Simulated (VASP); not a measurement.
# AuCl (I4_1/amd) in VASP: single point with PBE

Aim: the single point of AuCl with PBE.

Everything below comes from runs of VASP 6.6.1. Logs are shortened: lines on timing, memory, paths and dates and some standing lists are left out, and cuts for length are marked.

### Step 1. Starting point

It takes space group I4_1/amd (No. 141, tetragonal). Conventional cell: a = 6.904 Å, b = 6.904 Å, c = 8.641 Å, α = 90.00°, β = 90.00°, γ = 90.00°. Around Au (site symmetry 2/m) lie 2 Cl at 2.31 Å. Cl (site symmetry 2mm) is surrounded by 2 Au at 2.31 Å.

The cell comes from a database or a generator and needn't be the stable form of this composition.

### Step 2. Single point, PBE

Input file INCAR:

```
SYSTEM = AuCl
ALGO = Fast
EDIFF = 1E-7
ENCUT = 520
GGA = PE
ISIF = 2
ISMEAR = 0
LASPH = .True.
LCHARG = .True.
LELF = .True.
LREAL = .False.
LVHAR = .True.
LWAVE = .False.
NBANDS = 46
NELM = 100
PREC = Accurate
SIGMA = 0.1
```

Input file KPOINTS:

```
k-points
0
Gamma
  4 4 4
  0 0 0
```

Input file POSCAR:

```
AuCl
1.0
   -3.4518590000      3.4518590000      4.3204150000
    3.4518590000     -3.4518590000      4.3204150000
    3.4518590000      3.4518590000     -4.3204150000
Au Cl
4 4
Direct
    0.8750000000      0.6250000000      0.7500000000
    0.8750000000      0.1250000000      0.7500000000
    0.3750000000      0.1250000000      0.2500000000
    0.8750000000      0.1250000000      0.2500000000
    0.6980400000      0.6980400000      0.0000000000
    0.3019600000      0.3019600000      0.0000000000
    0.4480400000      0.9480400000      0.5000000000
    0.0519600000      0.5519600000      0.5000000000
```

Potentials or basis: VASP PAW PBE potentials, release 64 (Au, Cl).

Run with:

```
> cat potpaw_PBE.64/Au/POTCAR potpaw_PBE.64/Cl/POTCAR > POTCAR
> mpirun -np 1 vasp_std > vasp.out
```

OUTCAR:

```text
SYSTEM = AuCl
   EDIFF = 1E-7
   ENCUT = 520
   GGA = PE
   ISIF = 2
   ISMEAR = 0
   LASPH = .True.
   LREAL = .False.
   NELM = 100
   PREC = Accurate

 ion  position               nearest neighbor table
   1  0.875  0.625  0.750-   5 2.31   8 2.31   2 3.26   3 3.26   2 3.26   3 3.26   4 3.45   4 3.45

   2  0.875  0.125  0.750-   6 2.31   7 2.31   1 3.26   4 3.26   4 3.26   1 3.26   3 3.45   3 3.45

   3  0.375  0.125  0.250-   6 2.31   7 2.31   1 3.26   4 3.26   4 3.26   1 3.26   2 3.45   2 3.45

   4  0.875  0.125  0.250-   5 2.31   8 2.31   2 3.26   3 3.26   2 3.26   3 3.26   1 3.45   1 3.45

   5  0.698  0.698  0.000-   1 2.31   4 2.31
   6  0.302  0.302  0.000-   2 2.31   3 2.31
   7  0.448  0.948  0.500-   2 2.31   3 2.31
   8  0.052  0.552  0.500-   1 2.31   4 2.31

  LATTYP: Found a body centered tetragonal cell.
 ALAT       =     6.9037180000
 C/A-ratio  =     1.2516197794

  Lattice vectors:

 A1 = (  -3.4518590000,   3.4518590000,   4.3204150000)
 A2 = (   3.4518590000,  -3.4518590000,   4.3204150000)
 A3 = (   3.4518590000,   3.4518590000,  -4.3204150000)

Analysis of symmetry for initial positions (statically):
=====================================================================
 Subroutine PRICEL returns:
 Original cell was already a primitive cell.

 Routine SETGRP: Setting up the symmetry group for a
 body centered tetragonal supercell.

 Subroutine GETGRP returns: Found 16 space group operations
 (whereof  8 operations were pure point group operations)
 out of a pool of 16 trial point group operations.

The static configuration has the point symmetry D_2d.
 The point group associated with its full space group is D_4h.

Analysis of symmetry for dynamics (positions and initial velocities):
=====================================================================
 Subroutine PRICEL returns:
 Original cell was already a primitive cell.

 Routine SETGRP: Setting up the symmetry group for a
 body centered tetragonal supercell.

 Subroutine GETGRP returns: Found 16 space group operations
 (whereof  8 operations were pure point group operations)
 out of a pool of 16 trial point group operations.

The dynamic configuration has the point symmetry D_2d.
 The point group associated with its full space group is D_4h.

 Subroutine INISYM returns: Found 16 space group operations
 (whereof  8 operations are pure point group operations),
 and found     1 'primitive' translations

----------------------------------------------------------------------------------------

                                     Primitive cell

  volume of cell :     205.9167

  direct lattice vectors                    reciprocal lattice vectors
    -3.451859000  3.451859000  4.320415000     0.000000000  0.144849485  0.115729623
     3.451859000 -3.451859000  4.320415000     0.144849485  0.000000000  0.115729623
     3.451859000  3.451859000 -4.320415000     0.144849485  0.144849485  0.000000000

  length of vectors
     6.518945228  6.518945228  6.518945228     0.185404205  0.185404205  0.204848107

  position of ions in fractional coordinates (direct lattice)
     0.875000000  0.625000000  0.750000000
     0.875000000  0.125000000  0.750000000
     0.375000000  0.125000000  0.250000000
     0.875000000  0.125000000  0.250000000
     0.698040000  0.698040000  0.000000000
     0.301960000  0.301960000  0.000000000
     0.448040000  0.948040000  0.500000000
     0.051960000  0.551960000  0.500000000

  ion indices of the primitive-cell ions
   primitive index   ion index
                 1           1
                 2           2
                 3           3
                 4           4
                 5           5
                 6           6
                 7           7
                 8           8

----------------------------------------------------------------------------------------

 KPOINTS: k-points

Automatic generation of k-mesh.
 Grid dimensions read from file:
 generate k-points for:    4    4    4

 Generating k-lattice:

  Cartesian coordinates                     Fractional coordinates (reciprocal lattice)
     0.000000000  0.036212371  0.028932406     0.250000000  0.000000000  0.000000000
     0.036212371  0.000000000  0.028932406     0.000000000  0.250000000  0.000000000
     0.036212371  0.036212371  0.000000000     0.000000000  0.000000000  0.250000000

  Length of vectors
     0.046351051  0.046351051  0.051212027

  Shift w.r.t. Gamma in fractional coordinates (k-lattice)
     0.000000000  0.000000000  0.000000000

 Subroutine IBZKPT returns following result:
 ===========================================

 Found     13 irreducible k-points:

 Following reciprocal coordinates:
            Coordinates               Weight
  0.000000  0.000000  0.000000      1.000000
  0.250000  0.000000 -0.000000      8.000000
  0.500000  0.000000 -0.000000      4.000000
  0.250000  0.250000 -0.000000      8.000000
  0.500000  0.250000 -0.000000     16.000000
 -0.250000  0.250000  0.000000      4.000000
  0.500000  0.500000 -0.000000      2.000000
  0.250000  0.250000  0.250000      2.000000
 -0.250000  0.250000  0.250000      4.000000
  0.500000  0.500000  0.250000      4.000000
 -0.250000  0.500000  0.250000      8.000000
 -0.250000 -0.250000  0.250000      2.000000
  0.500000  0.500000  0.500000      1.000000
   k-points           NKPTS =     13   k-points in BZ     NKDIM =     13   number of bands    NBANDS=     46
   number of dos      NEDOS =    301   number of ions     NIONS =      8
   total plane-waves  NPLWV = 110592
   dimension x,y,z NGX =    48 NGY =   48 NGZ =   48
   dimension x,y,z NGXF=    96 NGYF=   96 NGZF=   96
   ions per type =               4   4
   NGX,Y,Z   is equivalent  to a cutoff of  12.24, 12.24, 12.24 a.u.
   NGXF,Y,Z  is equivalent  to a cutoff of  24.48, 24.48, 24.48 a.u.
 SYSTEM =  AuCl
   PREC   = accura    normal or accurate (medium, high low for compatibility)
   ISTART =      0    job   : 0-new  1-cont  2-samecut
   ICHARG =      2    charge: 1-file 2-atom 10-const
   ISPIN  =      1    spin polarized calculation?
   LNONCOLLINEAR =      F non collinear calculations
   LSORBIT =      F    spin-orbit coupling
   LASPH  =      T    aspherical Exc in radial PAW
   ENCUT  =  520.0 eV  38.22 Ry    6.18 a.u.  12.12 12.12 12.12*2*pi/ulx,y,z
   NELM   =    100;   NELMIN=  2; NELMDL= -5     # of ELM steps
   EDIFF  = 0.1E-06   stopping-criterion for ELM
   LREAL  =      F    real-space projection
   EDIFFG = 0.1E-05   stopping-criterion for IOM
   NSW    =      0    number of steps for IOM
   IBRION =     -1    ionic relax: 0-MD 1-quasi-New 2-CG
   NFREE  =      0    steps in history (QN), initial steepest desc. (CG)
   ISIF   =      2    stress and relaxation
   ISYM   =      2    0-nonsym 1-usesym 2-fastsym
   POTIM  = 0.5000    time-step for ionic-motion
   TEBEG  =    0.0;   TEEND  =   0.0 temperature during run
   PSTRESS=    0.0 pullay stress
   NELECT =      72.0000    total number of electrons
   NUPDOWN=      -1.0000    fix difference up-down
   EMIN   =  10.00;   EMAX   =-10.00  energy-range for DOS
   EFERMI =   0.00;   METHOD = LEGACY
   ISMEAR =     0;   SIGMA  =   0.10  broadening in eV -4-tet -1-fermi 0-gaus
   EFERMI_NEDOS =   21; number of points for ismear=-14 and -15
   IALGO  =     68    algorithm
   IMIX   =      4    mixing-type and parameters
     AMIX     =   0.40;   BMIX     =  1.00
     AMIX_MAG =   1.60;   BMIX_MAG =  1.00
  volume/ion in A,a.u.               =      25.74       173.70
  Fermi-wavevector in a.u.,A,eV,Ry     =   1.153334  2.179485 18.098193  1.330180
  Thomas-Fermi vector in A             =   2.289979
   LORBIT       =      0    0 simple, 1 ext, 2 COOP (PROOUT), +10 PAW based schemes
   GGA     = PE    functional components
   LHFCALC =     F    Hartree Fock is set to
   AEXX    =    0.0000 exact exchange contribution
   IVDW    =     0    specifies the selected vdW correction
   LEPSILON=     F    determine dielectric tensor
   LRPA    =     F    only Hartree local field effects (RPA)
 non-spin polarized calculation
 RMM-DIIS sequential band-by-band and
 Gauss-broadening in eV      SIGMA  =   0.10
  energy-cutoff  :      520.00
  volume of cell :      205.92
 maximum number of plane-waves:      5558
   NGX = 25   NGY = 25   NGZ = 25

 number of electron      72.0000002 magnetization

 Free energy of the ion-electron system (eV)
  ---------------------------------------------------
  ext. energy  EPLUGINS =         0.00000000
  ---------------------------------------------------
  free energy    TOTEN  =       -21.96804878 eV

  energy without entropy =      -21.96804878  energy(sigma->0) =      -21.96804878

 E-fermi :   3.2933     XC(G=0):  -9.0750

 val. band max:        2.7976930251   @ k =   0.0000   0.0000   0.0000
 cond. band min:       4.5733030597   @ k =   0.0000   0.0000   0.0000
 fundamental gap:      1.7756100346
 Fermi energy:         3.2932927172

 k-point     1 :       0.0000    0.0000    0.0000
  band No.  band energies     occupation
      1     -13.4819      2.00000
      2     -13.2385      2.00000
      3     -12.7500      2.00000
      4     -12.7461      2.00000
      5      -4.0865      2.00000
      6      -4.0865      2.00000
[... 38 lines left out ...]
     45      10.6722      0.00000
     46      10.7831      0.00000

 k-point     2 :       0.2500    0.0000   -0.0000
  band No.  band energies     occupation
      1     -13.3997      2.00000
      2     -13.2235      2.00000
      3     -12.8427      2.00000
      4     -12.7698      2.00000
      5      -4.1041      2.00000
      6      -3.8978      2.00000
[... 38 lines left out ...]
     45      10.2147      0.00000
     46      11.4053      0.00000

 k-point     3 :       0.5000    0.0000   -0.0000
  band No.  band energies     occupation
      1     -13.3058      2.00000
      2     -13.1484      2.00000
      3     -13.0076      2.00000
      4     -12.7933      2.00000
      5      -4.1216      2.00000
      6      -3.5375      2.00000
[... 479 lines left out ...]
     45       9.2007      0.00000
     46      11.1041      0.00000

 k-point    13 :       0.5000    0.5000    0.5000
  band No.  band energies     occupation
      1     -13.2503      2.00000
      2     -13.2503      2.00000
      3     -12.8752      2.00000
      4     -12.8752      2.00000
      5      -4.1697      2.00000
      6      -4.1697      2.00000
[... 38 lines left out ...]
     45       9.9127      0.00000
     46       9.9127      0.00000

------------------------ aborting loop because EDIFF is reached ----------------------------------------

  FORCE on cell =-STRESS in cart. coord.  units (eV):
  Direction    XX          YY          ZZ          XY          YZ          ZX
  --------------------------------------------------------------------------------------
  -------------------------------------------------------------------------------------
  Total        2.2406205      2.2406205      2.1480832      0.0000000      0.0000000      0.0000000
  in kB       17.4336107     17.4336107     16.7136045      0.0000000      0.0000000      0.0000000
  external PRESSURE =      17.1936087 kB  Pullay stress =       0.0000000 kB

 VOLUME and BASIS-vectors are now :
 -----------------------------------------------------------------------------
  energy-cutoff  :      520.00
  volume of cell :      205.92
      direct lattice vectors                 reciprocal lattice vectors
    -3.451859000  3.451859000  4.320415000     0.000000000  0.144849485  0.115729623
     3.451859000 -3.451859000  4.320415000     0.144849485  0.000000000  0.115729623
     3.451859000  3.451859000 -4.320415000     0.144849485  0.144849485  0.000000000

 POSITION                                       TOTAL-FORCE (eV/Angst)
 -----------------------------------------------------------------------------------
      1.72593      3.45186      3.24031         0.000000      0.000000     -0.000000
      0.00000      5.17779      1.08010         0.000000      0.000000     -0.000000
     -0.00000      1.72593      1.08010         0.000000      0.000000      0.000000
     -1.72593      3.45186      3.24031         0.000000      0.000000     -0.000000
      0.00000      0.00000      6.03164         0.000000     -0.000000     -0.126914
      0.00000      0.00000      2.60919         0.000000     -0.000000      0.126914
      3.45186      0.00000      3.87144        -0.000000      0.000000     -0.126914
      3.45186      0.00000      0.44898        -0.000000      0.000000      0.126914
 -----------------------------------------------------------------------------------
    total drift:                                0.000000     -0.000000      0.000000

  FREE ENERGIE OF THE ION-ELECTRON SYSTEM (eV)
  ---------------------------------------------------
  free  energy   TOTEN  =       -21.9680487849 eV

  energy  without entropy=      -21.9680487849  energy(sigma->0) =      -21.96804878
```

Wall time 2.3 min (1 thread of AMD EPYC 7R13 (Zen 3), shared host); peak memory 0.34 GiB.

What came out:

| Quantity | Value |
| --- | --- |
| Free energy | -21.9680 eV |
| Pressure | 1.7 GPa |
| Largest force | 0.127 eV/Å |
| Band gap on the k mesh | 1.78 eV, direct |

Forces in eV/Å, atoms in the order of the input:
```
Au   0.000  0.000  0.000
Au   0.000  0.000  0.000
Au   0.000  0.000  0.000
Au   0.000  0.000  0.000
Cl   0.000  0.000 -0.127
Cl   0.000  0.000  0.127
Cl   0.000  0.000 -0.127
Cl   0.000  0.000  0.127
```

Caveat: spin-orbit coupling is left out, which moves the levels of the heavy elements. A k mesh can miss the band edges.
